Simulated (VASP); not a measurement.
Zr2Rh, 6 atoms in the cell. Symmetry: I4/mcm, No. 140, tetragonal system. The conventional cell has a = 6.496 Å, b = 6.496 Å, c = 5.605 Å, α = 90.00°, β = 90.00°, γ = 90.00°. Rh (site symmetry 422) is surrounded by 8 Zr at 2.80 Å and 2 Rh at 2.80 Å. Zr (site symmetry m2m) is surrounded by 4 Rh at 2.80 Å and 3 Zr at 3.06 to 3.19 Å. 

```yaml
Program: VASP 6.6.1
Task: single point
Functional: PBE
Potentials_or_basis: VASP PAW PBE potentials, release 64 (Rh_pv, Zr_sv)
Cutoff: 520 eV
k_mesh: 6 × 6 × 6
Occupations: fermi-dirac, width 0.05 eV
Spin: no spin polarisation
Further_INCAR_settings: ALGO = Normal; EDIFF = 1e-07; NBANDS = 48
```

Potentials or basis: VASP PAW PBE potentials, release 64 (Rh_pv, Zr_sv).

The run is started by

```sh
$ cat potpaw_PBE.64/Rh_pv/POTCAR potpaw_PBE.64/Zr_sv/POTCAR > POTCAR
$ mpirun -np 1 vasp_std > vasp.out
```

Hardware: 1 thread of Intel(R) Xeon(R) Platinum 8375C CPU @ 2.90GHz (Ice Lake), on a shared host.

How long does it take, and how much memory?

Run time: 2.8 min on 1 thread of Intel(R) Xeon(R) Platinum 8375C CPU @ 2.90GHz (Ice Lake), on a shared host, peak memory 0.31 GiB. Counts: scf iterations 17, k points 30.
